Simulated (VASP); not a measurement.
# Li3ClO (Cm) in VASP: a series of runs, part 3 of 3

VASP 6.6.1.

**4. Single point, PBEsol (atom 5 (O) moved by (-0.225, -0.225) A along [1 1 0] and z)**

INCAR reads:

```
SYSTEM = Li3ClO
PREC = Accurate
ENCUT = 520
EDIFF = 1E-6
ISMEAR = 0
SIGMA = 0.05
LREAL = .False.
LASPH = .True.
NELM = 100
ALGO = Normal
ISIF = 2
LWAVE = .False.
LCHARG = .False.
GGA = PS
NBANDS = 19
```

KPOINTS reads:

```
Automatic mesh
0
Gamma
  6 6 6
  0 0 0
```

POSCAR reads:

```
Li3ClO
1.0
    3.9083370000      0.0000000000      0.0000000000
    0.0000000000      3.9083370000      0.0000000000
    0.0000000000      0.0000000000      3.9083370000
Li Cl O
3 1 1
Direct
    0.0000000000      0.5000000000      0.5000000000
    0.5000000000      0.0000000000      0.5000000000
    0.5000000000      0.5000000000      0.0000000000
    0.0000000000      0.0000000000      0.0000000000
    0.4592923983      0.4592923983      0.4424307576
```

Potentials or basis: VASP PAW PBE potentials, release 64 (Li_sv, Cl, O).

On the command line:

```
$ cat potpaw_PBE.64/Li_sv/POTCAR potpaw_PBE.64/Cl/POTCAR potpaw_PBE.64/O/POTCAR > POTCAR
$ mpirun -np 1 vasp_std > vasp.out
```

OUTCAR:

```text
SYSTEM = Li3ClO
   PREC = Accurate
   ENCUT = 520
   EDIFF = 1E-6
   ISMEAR = 0
   LREAL = .False.
   LASPH = .True.
   NELM = 100
   ISIF = 2
   GGA = PS

 ion  position               nearest neighbor table
   1  0.000  0.500  0.500-   5 1.82   5 2.13
   2  0.500  0.000  0.500-   5 1.82   5 2.13
   3  0.500  0.500  0.000-   5 1.74   5 2.19
   4  0.000  0.000  0.000-
   5  0.459  0.459  0.442-   3 1.74   2 1.82   1 1.82   2 2.13   1 2.13   3 2.19

  LATTYP: Found a simple cubic cell.
 ALAT       =     3.9083370000

  Lattice vectors:

 A1 = (   3.9083370000,   0.0000000000,   0.0000000000)
 A2 = (   0.0000000000,   3.9083370000,   0.0000000000)
 A3 = (   0.0000000000,   0.0000000000,   3.9083370000)

Analysis of symmetry for initial positions (statically):
=====================================================================
 Subroutine PRICEL returns:
 Original cell was already a primitive cell.

 Routine SETGRP: Setting up the symmetry group for a
 simple cubic supercell.

 Subroutine GETGRP returns: Found  2 space group operations
[... 172 lines left out ...]
 E-fermi :   1.9756     XC(G=0):  -9.2585

 val. band max:        1.6141806659   @ k =   0.5000   0.5000   0.0000
 cond. band min:       6.1175115999   @ k =   0.0000   0.0000   0.0000
 fundamental gap:      4.5033309340
 Fermi energy:         1.9755745417

 k-point     1 :       0.0000    0.0000    0.0000
  band No.  band energies     occupation
      1     -41.2299      2.00000
      2     -41.1737      2.00000
      3     -41.0985      2.00000
      4     -13.4204      2.00000
      5     -12.5053      2.00000
      6      -1.3384      2.00000
[... 505 lines left out ...]
      6      -2.0882      2.00000
[... 11 lines left out ...]
     18      13.9321      0.00000
     19      14.7056      0.00000

 [... further k-points ...]

------------------------ aborting loop because EDIFF is reached ----------------------------------------

  FORCE on cell =-STRESS in cart. coord.  units (eV):
  Direction    XX          YY          ZZ          XY          YZ          ZX
  --------------------------------------------------------------------------------------
  -------------------------------------------------------------------------------------
  Total       -0.4592432     -0.4592432      0.1114159     -0.1240687     -0.2204810     -0.2204812
  in kB      -12.3247274    -12.3247274      2.9900718     -3.3296375     -5.9170582     -5.9170634
  external PRESSURE =      -7.2197944 kB  Pullay stress =       0.0000000 kB

 VOLUME and BASIS-vectors are now :
 -----------------------------------------------------------------------------
  energy-cutoff  :      520.00
  volume of cell :       59.70
      direct lattice vectors                 reciprocal lattice vectors
     3.908337000  0.000000000  0.000000000     0.255863299  0.000000000  0.000000000
     0.000000000  3.908337000  0.000000000     0.000000000  0.255863299  0.000000000
     0.000000000  0.000000000  3.908337000     0.000000000  0.000000000  0.255863299

 POSITION                                       TOTAL-FORCE (eV/Angst)
 -----------------------------------------------------------------------------------
      0.00000      1.95417      1.95417        -0.462022     -0.130395     -0.185116
      1.95417      0.00000      1.95417        -0.130395     -0.462022     -0.185116
      1.95417      1.95417      0.00000        -0.088392     -0.088392     -0.836458
      0.00000      0.00000      0.00000        -0.333710     -0.333710     -0.464652
      1.79507      1.79507      1.72917         1.014518      1.014518      1.671342
 -----------------------------------------------------------------------------------
    total drift:                                0.000079      0.000079      0.002666

  FREE ENERGIE OF THE ION-ELECTRON SYSTEM (eV)
  ---------------------------------------------------
  free  energy   TOTEN  =       -21.9487330633 eV

  energy  without entropy=      -21.9487330633  energy(sigma->0) =      -21.94873306
```

OSZICAR:

```text
N       E                     dE             d eps       ncg     rms          rms(c)
DAV:   1     0.125578400051E+03    0.12558E+03   -0.10303E+04  2584   0.121E+03
DAV:   2    -0.107224505410E+02   -0.13630E+03   -0.13157E+03  3151   0.284E+02
DAV:   3    -0.255767499544E+02   -0.14854E+02   -0.14768E+02  4824   0.684E+01
DAV:   4    -0.258672346558E+02   -0.29048E+00   -0.29004E+00  3469   0.125E+01
DAV:   5    -0.258754982200E+02   -0.82636E-02   -0.82631E-02  3919   0.166E+00    0.991E+00
DAV:   6    -0.221109981767E+02    0.37645E+01   -0.10209E+01  2767   0.208E+01    0.400E+00
DAV:   7    -0.220455013287E+02    0.65497E-01   -0.10576E+00  3117   0.507E+00    0.295E+00
DAV:   8    -0.219597517786E+02    0.85750E-01   -0.33387E-01  2887   0.368E+00    0.742E-01
DAV:   9    -0.219478467361E+02    0.11905E-01   -0.91256E-02  3675   0.151E+00    0.311E-01
DAV:  10    -0.219494774094E+02   -0.16307E-02   -0.13471E-02  3277   0.649E-01    0.132E-01
DAV:  11    -0.219487094327E+02    0.76798E-03   -0.33711E-03  3329   0.323E-01    0.229E-02
DAV:  12    -0.219487344110E+02   -0.24978E-04   -0.39366E-04  3179   0.115E-01    0.234E-02
DAV:  13    -0.219487336971E+02    0.71389E-06   -0.72276E-05  2990   0.444E-02    0.888E-03
DAV:  14    -0.219487330633E+02    0.63388E-06   -0.84409E-06  2860   0.153E-02
   1 F= -.21948733E+02 E0= -.21948733E+02  d E =-.336767E-26
```

stdout:

```text
POSCAR found type information on POSCAR LiClO
 POSCAR found :  3 types and       5 ions
 scaLAPACK will be used
 -----------------------------------------------------------------------------
|                                                                             |
|                                                                             |
|     You enforced a specific xc type in the INCAR file but a different       |
|     I HOPE YOU KNOW WHAT YOU ARE DOING!                                     |
|                                                                             |
 -----------------------------------------------------------------------------

 LDA part: xc-table for (Slater+PW92), standard interpolation
 POSCAR, INCAR and KPOINTS ok, starting setup
 FFT: planning ... GRIDC
 FFT: planning ... GRID_SOFT
 FFT: planning ... GRID
 WAVECAR not read
 entering main loop
```

It took 59 s on 1 thread of Intel Xeon Platinum 8259CL at 2.50GHz (Skylake/Cascade Lake), shared host; peak memory 0.21 GiB.

Results:

| Quantity | Value |
| --- | --- |
| Free energy | -21.9487 eV |
| Largest force | 2.203 eV/Å |
| Band gap on the k mesh | 4.50 eV, indirect (least direct gap 4.79 eV) |

Forces in eV/Å, atoms in the order of the input:
```
Li  -0.462 -0.130 -0.185
Li  -0.130 -0.462 -0.185
Li  -0.088 -0.088 -0.836
Cl  -0.334 -0.334 -0.465
O    1.015  1.015  1.671
```

Levels at points of the mesh, in eV from the valence-band top:
| k point | band 8 | band 9 | band 10 | band 11 | band 12 | band 13 | band 14 | band 15 |
| --- | --- | --- | --- | --- | --- | --- | --- | --- |
| (0.00, 0.00, 0.00) | -2.92 | -0.51 | -0.47 | -0.35 | 4.50 | 6.94 | 6.94 | 11.02 |
| (0.50, 0.00, 0.00) | -2.36 | -1.02 | -1.00 | -0.89 | 6.17 | 6.42 | 8.27 | 8.60 |
| (0.00, 0.00, 0.50) | -2.37 | -1.00 | -0.98 | -0.86 | 6.10 | 6.42 | 8.36 | 8.55 |
| (0.50, 0.50, 0.00) | -2.14 | -0.85 | -0.01 | 0.00 | 4.79 | 6.47 | 7.84 | 7.87 |
| (0.00, 0.50, 0.50) | -2.13 | -0.83 | -0.04 | -0.01 | 4.85 | 6.47 | 7.84 | 7.88 |
| (0.50, 0.50, 0.50) | -3.58 | -0.67 | -0.65 | -0.58 | 7.69 | 8.05 | 8.19 | 8.90 |

Caveat: the cell differs from its parent crystal (atom 5 (O) moved by (-0.225, -0.225) A along [1 1 0] and z); the cutoff is under 1.25 times the usual one of these potentials, so pressure, stress and relaxed cells hold a basis-set (Pulay) error; the PAW data sets were made with another functional, which shifts forces and pressure a little.
